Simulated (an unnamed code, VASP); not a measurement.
# MoP: VASP beside the unnamed code, part 2 of 2

One calculation is typed for both programs; each brings its own data sets. How far apart do they land? The structure shown comes from an earlier run, which isn't shown and may have moved the atoms alone.

VASP 6.6.1 and the unnamed code.

So far: The starting structure; the unnamed code: elastic constants, PBEsol, pair 1.

### Step 3. VASP: elastic constants, PBEsol, pair 1

Level of this step: PBEsol; plane waves and PAW (Mo_sv, P) (VASP).

The same cell, functional, mesh and smearing now go to VASP, with its own data sets.

Lines of VASP's logs that name or quote its potential files are left out.

Contents of INCAR:

```
SYSTEM = MoP
PREC = Accurate
ENCUT = 500
EDIFF = 1E-08
NELM = 120
ISMEAR = 1
SIGMA = 0.25
LREAL = .FALSE.
ALGO = Normal
GGA = PS
NBANDS = 15
LASPH = .TRUE.
LORBIT = 11
LWAVE = .FALSE.
LCHARG = .FALSE.
ISIF = 3
IBRION = 6
NFREE = 2
POTIM = 0.015
NSW = 1
GGA_COMPAT = .FALSE.
KPAR = 2
```

Contents of POSCAR:

```
MoP
1.0
    3.2258372619      0.0000000000      0.0000000000
   -1.6129186309      2.7936570173      0.0000000000
    0.0000000000      0.0000000000      3.1399130278
Mo P
1 1
Direct
    0.0000000000      0.0000000000      0.0000000000
    0.3333333333      0.6666666667      0.5000000000
```

Contents of KPOINTS:

```
Automatic mesh
0
Gamma
4 4 4
0 0 0
```

The projector-augmented-wave data sets are Mo_sv and P (PBE family, release 64).

Launch:

```sh
$ mpirun -np 2 vasp_std
```

Numbers of over 12 decimals in the logs are rounded to 6 here.

Log:

```text
[banner, memory and clock lines left out]
running    2 mpi-ranks, on    1 nodes
 distrk:  each k-point on    1 cores,    2 groups
 distr:  one band on    1 cores,    1 groups

 POSCAR found type information on POSCAR MoP
 POSCAR found :  2 types and       2 ions
|                                                                             |
|               ----> ADVICE to this user running VASP <----                  |
|                                                                             |
|     You enforced a specific xc type in the INCAR file but a different       |
|     [... a line on the potential file left out ...]
|     I HOPE YOU KNOW WHAT YOU ARE DOING!                                     |
|                                                                             |

 LDA part: xc-table for (Slater+PW92), standard interpolation
 POSCAR, INCAR and KPOINTS ok, starting setup
 FFT: planning ... GRIDC
 FFT: planning ... GRID_SOFT
 FFT: planning ... GRID
 WAVECAR not read
 entering main loop
       N       E                     dE             d eps       ncg     rms          rms(c)
DAV:   1     0.114045334063E+03    0.11405E+03   -0.10003E+04   360   0.117E+03
DAV:   2    -0.179376462838E+02   -0.13198E+03   -0.12860E+03   465   0.323E+02
DAV:   3    -0.201231985299E+02   -0.21856E+01   -0.21798E+01   416   0.406E+01
DAV:   4    -0.201328771134E+02   -0.96786E-02   -0.96765E-02   458   0.307E+00
DAV:   5    -0.201329568744E+02   -0.79761E-04   -0.79761E-04   416   0.267E-01    0.235E+01
DAV:   6    -0.191271010551E+02    0.10059E+01   -0.37855E+00   395   0.170E+01    0.556E+00
DAV:   7    -0.190884770326E+02    0.38624E-01   -0.14653E-01   388   0.344E+00    0.396E+00
DAV:   8    -0.190738203510E+02    0.14657E-01   -0.31096E-02   423   0.136E+00    0.314E-01
DAV:   9    -0.190736865615E+02    0.13379E-03   -0.72249E-04   381   0.265E-01    0.194E-01
DAV:  10    -0.190736606731E+02    0.25888E-04   -0.23365E-04   466   0.149E-01    0.325E-02
DAV:  11    -0.190736589309E+02    0.17422E-05   -0.17061E-05   395   0.382E-02    0.226E-02
DAV:  12    -0.190736586457E+02    0.28521E-06   -0.69363E-07   430   0.690E-03    0.951E-04
DAV:  13    -0.190736585981E+02    0.47587E-07   -0.29453E-08   414   0.161E-03    0.421E-04
DAV:  14    -0.190736585817E+02    0.16349E-07   -0.18991E-09   215   0.353E-04    0.915E-05
DAV:  15    -0.190736585816E+02    0.17099E-09   -0.48496E-10   201   0.183E-04
   1 F= -.19073659E+02 E0= -.19073892E+02  d E =0.700824E-03
[... from here on, the cycles between the ionic steps are left out ...]
   2 F= -.19067003E+02 E0= -.19066859E+02  d E =-.431587E-03
  12 F= -.19069927E+02 E0= -.19070145E+02  d E =0.656387E-03
  13 F= -.19069927E+02 E0= -.19070145E+02  d E =0.656351E-03
  14 F= -.19071976E+02 E0= -.19072214E+02  d E =0.715683E-03
  15 F= -.19071976E+02 E0= -.19072214E+02  d E =0.715673E-03
  16 F= -.19072029E+02 E0= -.19072225E+02  d E =0.588524E-03
  17 F= -.19072029E+02 E0= -.19072225E+02  d E =0.588470E-03
  18 F= -.19071975E+02 E0= -.19072214E+02  d E =0.715690E-03
  19 F= -.19071975E+02 E0= -.19072214E+02  d E =0.715705E-03
  20 F= -.19072028E+02 E0= -.19072224E+02  d E =0.588527E-03
 Finite differences progress:
  Degree of freedom:  10/ 10
  Displacement:        1/  2
  Total:              19/ 20
 bond charge predicted
       N       E                     dE             d eps       ncg     rms          rms(c)
DAV:   1    -0.190719517529E+02    0.76247E-04   -0.41688E-01   411   0.323E+00    0.232E-01
DAV:   2    -0.190721830303E+02   -0.23128E-03   -0.10619E-02   439   0.738E-01    0.758E-02
DAV:   3    -0.190720293120E+02    0.15372E-03   -0.41996E-04   467   0.148E-01    0.291E-02
DAV:   4    -0.190720290304E+02    0.28164E-06   -0.51386E-05   474   0.528E-02    0.161E-02
DAV:   5    -0.190720280933E+02    0.93707E-06   -0.12474E-06   446   0.151E-02    0.328E-03
DAV:   6    -0.190720280223E+02    0.70995E-07   -0.23872E-07   481   0.361E-03    0.101E-03
DAV:   7    -0.190720280197E+02    0.26439E-08   -0.31456E-08   369   0.189E-03
  21 F= -.19072028E+02 E0= -.19072224E+02  d E =0.588587E-03
 Finite differences progress:
  Degree of freedom:  10/ 10
  Displacement:        2/  2
  Total:              20/ 20
```

From OUTCAR (step 3):

```text
ion  position               nearest neighbor table
   1  0.000  0.000  0.000-   2 2.44   2 2.44   2 2.44   2 2.44   2 2.44   2 2.44
   2  0.333  0.667  0.500-   1 2.44   1 2.44   1 2.44   1 2.44   1 2.44   1 2.44

  LATTYP: Found a hexagonal cell.
 ALAT       =     3.2258372619
 C/A-ratio  =     0.9733637418

 Subroutine GETGRP returns: Found 12 space group operations
 (whereof 12 operations were pure point group operations)

The static configuration has the point symmetry D_3h.

 Found     12 irreducible k-points:

   k-points           NKPTS =     12   k-points in BZ     NKDIM =     12   number of bands    NBANDS=     15

   dimension x,y,z NGX =    24 NGY =   24 NGZ =   24
   dimension x,y,z NGXF=    48 NGYF=   48 NGZF=   48

   ENCUT  =  500.0 eV  36.75 Ry    6.06 a.u.   5.88  5.88  5.72*2*pi/ulx,y,z

   NELECT =      19.0000    total number of electrons

 k-points in reciprocal lattice and weights: Automatic mesh
   0.00000000  0.00000000  0.00000000       0.016
   0.25000000  0.00000000  0.00000000       0.094
   0.50000000  0.00000000  0.00000000       0.047
   0.25000000  0.25000000  0.00000000       0.094
   0.00000000  0.00000000  0.25000000       0.031
   0.25000000  0.00000000  0.25000000       0.188
   0.50000000  0.00000000  0.25000000       0.094
   0.25000000  0.25000000  0.25000000       0.188
   0.00000000  0.00000000  0.50000000       0.016
   0.25000000  0.00000000  0.50000000       0.094
   0.50000000  0.00000000  0.50000000       0.047
   0.25000000  0.25000000  0.50000000       0.094

 average (electrostatic) potential at core
       1 -69.5691       2 -77.0492

 E-fermi :  11.8290

 k-point     1 :       0.0000    0.0000    0.0000
  band No.  band energies     occupation
    ...
      5      -1.9795      2.00000
      6       7.7194      2.00000
      7       8.5790      2.00000
      8       8.5790      2.00000
      9      11.5752      2.05332
     10      12.3180     -0.01840
     11      12.3180     -0.01840
     12      16.2500     -0.00000
     13      16.2500     -0.00000
     14      17.4724      0.00000
    ...

 k-point     2 :       0.2500    0.0000    0.0000
  band No.  band energies     occupation
    ...
      5      -0.9091      2.00000
      6       6.4221      2.00000
      7       8.5856      2.00000
      8       9.1789      2.00000
      9       9.4848      2.00000
     10      11.9553      0.25432
     11      13.8507     -0.00000
     12      14.8032     -0.00000
     13      15.4362     -0.00000
     14      19.1868      0.00000
    ...

 k-point     3 :       0.5000    0.0000    0.0000
  band No.  band energies     occupation
    ...
      6       4.6783      2.00000
      7       8.1637      2.00000
      8       8.2016      2.00000
      9      10.6624      2.00000
     10      11.6336      1.97054
     11      13.7346     -0.00000
     12      14.3383     -0.00000
     13      16.8693      0.00000
     14      18.2963      0.00000
     15      20.5414      0.00000

  Total        0.0646975      0.0646975      0.0793437      0.0000000      0.0000000      0.0000000
  in kB        3.6632339      3.6632339      4.4925211      0.0000000      0.0000000      0.0000000
  external PRESSURE =       3.9396630 kB  Pullay stress =       0.0000000 kB

  energy-cutoff  :      500.00
  volume of cell :       28.30
      direct lattice vectors                 reciprocal lattice vectors
     3.225837262  0.000000000  0.000000000     0.309997039  0.178976874  0.000000000
    -1.612918631  2.793657017  0.000000000     0.000000000  0.357953748  0.000000000
     0.000000000  0.000000000  3.139913028     0.000000000  0.000000000  0.318480159

 POSITION                                       TOTAL-FORCE (eV/Angst)
 -----------------------------------------------------------------------------------
      0.00000      0.00000      0.00000        -0.000000      0.000000     -0.217231
     -0.00000      1.86244      1.55496         0.000000     -0.000000      0.217231
 -----------------------------------------------------------------------------------
    total drift:                               -0.000000     -0.000000      0.000174

  FREE ENERGIE OF THE ION-ELECTRON SYSTEM (eV)
  ---------------------------------------------------
  free  energy   TOTEN  =       -19.0720280197 eV

  energy  without entropy=      -19.0726166068  energy(sigma->0) =      -19.07222422

  SYMMETRIZED ELASTIC MODULI (kBar)
 Direction    XX          YY          ZZ          XY          YZ          ZX
 --------------------------------------------------------------------------------
 XX        3906.4275   1270.8029   1534.5306      0.0000     -0.0000      0.0000
 YY        1270.8029   3906.4275   1534.5306      0.0000      0.0000      0.0000
 ZZ        1534.5306   1534.5306   5332.7794      0.0000     -0.0000      0.0000
 XY           0.0000      0.0000      0.0000   1317.8123      0.0000     -0.0000
 YZ          -0.0000      0.0000     -0.0000      0.0000   1873.8448      0.0000
 ZX           0.0000      0.0000      0.0000     -0.0000      0.0000   1873.8444
 --------------------------------------------------------------------------------

 Eigenvectors and eigenvalues of the dynamical matrix
 ----------------------------------------------------

   1 f  =   12.497359 THz    78.523221 2PiTHz  416.867018 cm-1    51.684900 meV
             X         Y         Z           dx          dy          dz
      0.000000  0.000000  0.000000    -0.276369   -0.409465    0.000000
     -0.000000  1.862438  1.569957     0.486415    0.720666    0.000000

   2 f  =   12.497359 THz    78.523221 2PiTHz  416.867018 cm-1    51.684900 meV
             X         Y         Z           dx          dy          dz
      0.000000  0.000000  0.000000    -0.409465    0.276369    0.000000
     -0.000000  1.862438  1.569957     0.720666   -0.486415    0.000000

   3 f  =   12.295450 THz    77.254590 2PiTHz  410.132062 cm-1    50.849872 meV
             X         Y         Z           dx          dy          dz
      0.000000  0.000000  0.000000     0.000000    0.000000   -0.493971
     -0.000000  1.862438  1.569957     0.000000    0.000000    0.869479

   4 f/i=    0.000198 THz     0.001242 2PiTHz    0.006592 cm-1     0.000817 meV
             X         Y         Z           dx          dy          dz
      0.000000  0.000000  0.000000     0.053238   -0.867827    0.000000
     -0.000000  1.862438  1.569957     0.030249   -0.493079    0.000000

   5 f/i=    0.000198 THz     0.001242 2PiTHz    0.006592 cm-1     0.000817 meV
             X         Y         Z           dx          dy          dz
      0.000000  0.000000  0.000000    -0.867827   -0.053238    0.000000
     -0.000000  1.862438  1.569957    -0.493079   -0.030249    0.000000

   6 f/i=    0.000689 THz     0.004329 2PiTHz    0.022984 cm-1     0.002850 meV
             X         Y         Z           dx          dy          dz
      0.000000  0.000000  0.000000     0.000000    0.000000    0.869479
     -0.000000  1.862438  1.569957     0.000000    0.000000    0.493971

 ELASTIC MODULI CONTR FROM IONIC RELAXATION (kBar)
 Direction    XX          YY          ZZ          XY          YZ          ZX
 --------------------------------------------------------------------------------
 XX        -244.5999    244.5999      0.0000     -0.0000      0.0000      0.0000
 YY         244.5999   -244.5999      0.0000     -0.0000      0.0000     -0.0000
 ZZ           0.0000      0.0000     -0.0000      0.0000      0.0000      0.0000
 XY          -0.0000     -0.0000      0.0000   -244.5999      0.0000     -0.0000
 YZ           0.0000      0.0000      0.0000      0.0000      0.0000      0.0000
 ZX           0.0000     -0.0000      0.0000     -0.0000      0.0000     -0.0000
 --------------------------------------------------------------------------------

 TOTAL ELASTIC MODULI (kBar)
 Direction    XX          YY          ZZ          XY          YZ          ZX
 --------------------------------------------------------------------------------
 XX        3661.8276   1515.4028   1534.5306      0.0000     -0.0000      0.0000
 YY        1515.4028   3661.8276   1534.5306      0.0000      0.0000     -0.0000
 ZZ        1534.5306   1534.5306   5332.7794      0.0000     -0.0000      0.0000
 XY           0.0000      0.0000      0.0000   1073.2124      0.0000     -0.0000
 YZ          -0.0000      0.0000     -0.0000      0.0000   1873.8448      0.0000
 ZX           0.0000     -0.0000      0.0000     -0.0000      0.0000   1873.8444
 --------------------------------------------------------------------------------

 total charge
# of ion       s       p       d       tot
------------------------------------------
    1        2.281   6.201   4.159  12.640
    2        1.008   1.519   0.000   2.527
--------------------------------------------------
tot          3.289   7.720   4.159  15.167

[... 3 further parts left out ...]
```

This run has no spin polarisation. Its electron count is odd, so without a moment it is a metal by construction. The last energy, forces, stress and levels in OUTCAR belong to the last displaced cell, not to the cell of POSCAR. The k-mesh is coarse for a metal. The PAW data sets were made with PBE, which is usual practice but a small mismatch for other functionals.

Levels, forces or a CONTCAR printed for this step are those of its last displaced cell, not of the structure at rest.

### Step 4. Side by side

Known differences besides the potentials themselves: the cutoff is 420 eV in the unnamed code and 500 eV in VASP; the unnamed code makes its cores anew for this functional, VASP keeps those of its PBE data sets; VASP takes each elastic constant from one size of strain, the unnamed code from those that its log lists. Total energies have different zeros and are not compared.

Compared:

| quantity | unnamed code | VASP | difference |
| --- | --- | --- | --- |
| C11 (GPa) | 365.9 | 366.2 | -0.06 % |
| C22 (GPa) | 365.9 | 366.2 | -0.06 % |
| C33 (GPa) | 535.2 | 533.3 | +0.36 % |
| C12 (GPa) | 151.4 | 151.5 | -0.07 % |
| C13 (GPa) | 152.1 | 153.4 | -0.87 % |
| C23 (GPa) | 152.1 | 153.4 | -0.87 % |
| C44 (GPa) | 187.4 | 187.4 | +0.00 % |
| C55 (GPa) | 187.4 | 187.4 | +0.00 % |
| C66 (GPa) | 107.3 | 107.3 | -0.06 % |

### Step 5. The unnamed code: elastic constants, PBEsol, pair 2

Elastic constants are differences of stresses under small strains, so they test the stress and the mesh. The cell compared in this pair holds 28.26 Å³, against 28.30 Å³ for the pair before.

The structure shown comes from an earlier run, which isn't shown and may have moved the atoms alone.

Contents of input.yaml:

```yaml
crystal:
  lattice:
    - [3.2065390787, 0.0, 0.0]
    - [-1.6032695394, 2.7769443004, 0.0]
    - [0.0, 0.0, 3.1734914928]
  atoms:
    - { symbol: Mo, position: [0.0, 0.0, 0.0] }
    - { symbol: P, position: [0.3333333333, 0.6666666667, 0.5] }
kpoints:
  mp_grid: { grid: [15, 15, 12] }
hamiltonian:
  xc: pbesol
scf:
  occupations: { method: gaussian, width: 0.05 }
output:
  forces: true
  stress: true
  eigenvalues: true
elastic:
  mode: relaxed_ion
  stencil: two_point
  amplitude: 0.002
```

Launch:

```sh
$ dft run input.yaml --threads 4 --pin off --max-ram 16384MiB --backend cpu --events-out ev --progress --plain --runs-dir out
```

Log:

```text
[...]
Crystal: 2 atoms, lattice volume = 28.258 Å³
Basis set: ecut = 420 eV, 551 PW (Γ), exchange–correlation on 48×48×48 points (8 copies of the dense FFT grid, shifted against one another)
Bands: 14, of which v1, the nominal top of the filled ones, is band 10 counted from 1 (9 counted from 0)
Symmetry: 12 space group operations
[...]
k-points: 189 of 2700 (time reversal used)
[...]
2.000e-3       1.0248       -5639.0339415       5   34591    580   relax 0 steps, max|allowed force component| 1.85e-17 eV/Å
[...]
δ    σ_23 (GPa)             F (eV)   n_scf  n_hpsi   n_pw
    -2.000e-3      -0.3636       -5639.0340608       8  165825    576   relax 2 steps, max|allowed force component| 1.91e-5 eV/Å
     2.000e-3       0.3636       -5639.0340608       8  165863    576   relax 2 steps, max|allowed force component| 1.91e-5 eV/Å
[key lines of the parts left out:]
SCF converged after 8 iterations
Free energy (F): -5639.034125 eV
Fermi energy:    17.480091 eV
P = ⅓ Tr σ = -0.0023 GPa (-0.023 kbar)
```

Elapsed: 65 s, on 4 threads of Arm Neoverse V2, shared host; peak memory 0.65 GiB.

### Step 6. VASP: elastic constants, PBEsol, pair 2

The same cell, functional, mesh and smearing now go to VASP, with its own data sets.

INCAR, as its differences from that of step 3:

```diff
@@ -5,4 +5,4 @@
 NELM = 120
-ISMEAR = 1
-SIGMA = 0.25
+ISMEAR = 0
+SIGMA = 0.05
 LREAL = .FALSE.
```

Contents of POSCAR:

```
MoP
1.0
    3.2065390787      0.0000000000      0.0000000000
   -1.6032695394      2.7769443004      0.0000000000
    0.0000000000      0.0000000000      3.1734914928
Mo P
1 1
Direct
    0.0000000000      0.0000000000      0.0000000000
    0.3333333333      0.6666666667      0.5000000000
```

Contents of KPOINTS:

```
Automatic mesh
0
Gamma
15 15 12
0 0 0
```

Launch:

```sh
$ mpirun -np 2 vasp_std
```

Log:

```text
[banner, memory and clock lines left out]
running    2 mpi-ranks, on    1 nodes
[...]
[... a notice as in an earlier step ...]

 LDA part: xc-table for (Slater+PW92), standard interpolation
 POSCAR, INCAR and KPOINTS ok, starting setup
[...]
entering main loop
       N       E                     dE             d eps       ncg     rms          rms(c)
DAV:   1     0.115282895202E+03    0.11528E+03   -0.98740E+03  5686   0.118E+03
DAV:   2    -0.176841208109E+02   -0.13297E+03   -0.12978E+03  7049   0.324E+02
DAV:   3    -0.200908369122E+02   -0.24067E+01   -0.23827E+01  6825   0.420E+01
DAV:   4    -0.201020403863E+02   -0.11203E-01   -0.11201E-01  6972   0.326E+00
[...]
DAV:  13    -0.190484395812E+02    0.12061E-06   -0.26504E-08  6151   0.151E-03    0.497E-04
DAV:  14    -0.190484395672E+02    0.14031E-07   -0.17771E-09  3409   0.328E-04    0.196E-04
DAV:  15    -0.190484395716E+02   -0.43797E-08   -0.54334E-10  3066   0.225E-04
   1 F= -.19048440E+02 E0= -.19047610E+02  d E =-.165974E-02
[... from here on, the cycles between the ionic steps are left out ...]
   2 F= -.19042016E+02 E0= -.19041224E+02  d E =-.158556E-02
  13 F= -.19044842E+02 E0= -.19044028E+02  d E =-.162934E-02
  14 F= -.19046859E+02 E0= -.19046052E+02  d E =-.161475E-02
  15 F= -.19046859E+02 E0= -.19046052E+02  d E =-.161475E-02
  16 F= -.19046819E+02 E0= -.19045990E+02  d E =-.165845E-02
  17 F= -.19046819E+02 E0= -.19045990E+02  d E =-.165846E-02
  18 F= -.19046858E+02 E0= -.19046050E+02  d E =-.161474E-02
  19 F= -.19046858E+02 E0= -.19046050E+02  d E =-.161473E-02
  20 F= -.19046819E+02 E0= -.19045990E+02  d E =-.165845E-02
  21 F= -.19046819E+02 E0= -.19045990E+02  d E =-.165843E-02
 Finite differences progress:
  Degree of freedom:  10/ 10
  Displacement:        2/  2
  Total:              20/ 20
```

OUTCAR, selected parts (step 6):

```text
  Total        0.0661310      0.0661310      0.0793392     -0.0000000      0.0000000      0.0000000
  in kB        3.7495123      3.7495123      4.4983918     -0.0000000      0.0000000      0.0000000
  external PRESSURE =       3.9991388 kB  Pullay stress =       0.0000000 kB

 POSITION                                       TOTAL-FORCE (eV/Angst)
 -----------------------------------------------------------------------------------
      0.00000      0.00000      0.00000         0.000000     -0.000000     -0.216019
     -0.00000      1.85130      1.57175        -0.000000      0.000000      0.216019
 -----------------------------------------------------------------------------------
    total drift:                               -0.000000     -0.000000      0.000103

  FREE ENERGIE OF THE ION-ELECTRON SYSTEM (eV)
  ---------------------------------------------------
  free  energy   TOTEN  =       -19.0468188241 eV

  energy  without entropy=      -19.0451603965  energy(sigma->0) =      -19.04598961

[... 3 further parts left out ...]
[key lines of the parts left out:]
E-fermi :  12.0676
```

Levels, forces or a CONTCAR printed for this step are those of its last displaced cell, not of the structure at rest.

### Step 7. Comparison

Compared:

| quantity | unnamed code | VASP | difference |
| --- | --- | --- | --- |
| C11 (GPa) | 354.9 | 356.4 | -0.40 % |
| C22 (GPa) | 354.9 | 356.4 | -0.40 % |
| C33 (GPa) | 515.9 | 512.3 | +0.70 % |
| C12 (GPa) | 142.4 | 141.8 | +0.38 % |
| C13 (GPa) | 167.2 | 169.2 | -1.20 % |
| C23 (GPa) | 167.2 | 169.2 | -1.20 % |
| C44 (GPa) | 181.8 | 182.1 | -0.15 % |
| C55 (GPa) | 181.8 | 182.1 | -0.15 % |
| C66 (GPa) | 106.3 | 107.3 | -0.93 % |

### Step 8. Summary of results

| Item | Value |
| --- | --- |
| difference in C13 (elastic constants, PBEsol, pair 1) | -0.87 % |
| difference in C13 (elastic constants, PBEsol, pair 2) | -1.2 % |

What this shows: The difference in C13 is -1.2 % (elastic constants, PBEsol, pair 2), within the 5 % picked in this series as the mark of a large difference. Such differences can come from data sets, numerical settings and the points named under the comparisons, not from the functional's error against experiment.

[Lines on the potential files, build, host, timing and source positions are cut from VASP's logs without a mark.]

[Logs are printed without paths, hosts, clocks, repeated set-up lines and the standing remarks that a program may print on its own settings, such as how far it seeks lower states.]

[Hosts, paths, dates, database ids (printed as entryN), source tags and the programs' standing remarks are cut or masked in the printed files.]

[VASP runs that did not converge can be left out without a line of their own.]
